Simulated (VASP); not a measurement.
Crystal: Ag3Au.

```
Ag Au
1.0
     4.11109    0.00000    0.00000
     0.00000    4.11109    0.00000
     0.00000    0.00000    4.11109
Ag Au
3 1
Direct
  0.50118 0.99845 0.50146
  0.00118 0.49845 0.50146
  0.50118 0.49845 0.00146
  0.99646 0.00465 0.99563
```

The cell comes from a database or a generator and needn't be the stable form of this composition.

The cell isn't the ideal one: all Ag atoms moved 0.04 Å in one direction.

- Program: VASP 6.6.1
- Task: relaxation of cell and atoms
- Functional: PBE
- Potentials or basis: VASP PAW PBE potentials, release 64 (Ag, Au)
- Cutoff: 600 eV
- k mesh: 7 × 7 × 7
- Occupations: methfessel-paxton, width 0.1 eV
- Spin: no spin polarisation

At the start: pressure 2.6 GPa; volume 17.37 Å³/atom.

**Question.** How do energy, volume and symmetry change on relaxing?

**Answer.** Over 9 steps the energy falls by 4.5 meV/atom and the volume is 17.79 Å³/atom (+2.4 %); space group Pm-3m (No. 221, to 0.05 Å).

Step by step:
| step | energy change (eV) | largest force (eV/Å) | pressure (GPa) | volume (Å³) |
| --- | --- | --- | --- | --- |
| 1 | 0.0000 | 0.2342 | 2.60 | 69.48 |
| 2 | -0.0110 | 0.1042 | -1.51 | 72.36 |
| 3 | -0.0157 | 0.1453 | -0.13 | 71.31 |
| 4 | -0.0168 | 0.0960 | -0.07 | 71.25 |
| 5 | -0.0175 | 0.0442 | 0.07 | 71.14 |
| 6 | -0.0175 | 0.0356 | 0.05 | 71.16 |
| 7 | -0.0177 | 0.0246 | -0.04 | 71.22 |
| 8 | -0.0178 | 0.0110 | -0.14 | 71.29 |
| 9 | -0.0178 | 0.0041 | 0.05 | 71.16 |

Final structure:
```
CELL_PARAMETERS angstrom
4.14395 -0.00001 0.00000
-0.00001 4.14399 -0.00001
0.00000 -0.00001 4.14398
ATOMIC_POSITIONS crystal
Ag 0.50000 0.00014 0.50000
Ag 0.99990 0.50000 0.50000
Ag 0.50000 0.50000 0.99987
Au 0.00010 0.99986 0.00013
```

Time and hardware: the PBE cell relaxation behind this (4 atoms in its input) needed 18 min on one MPI rank of Intel Xeon Platinum 8559C (Emerald Rapids). The command was `mpirun -np 1 vasp_std > vasp.out`. The host was shared, so the time is rough.
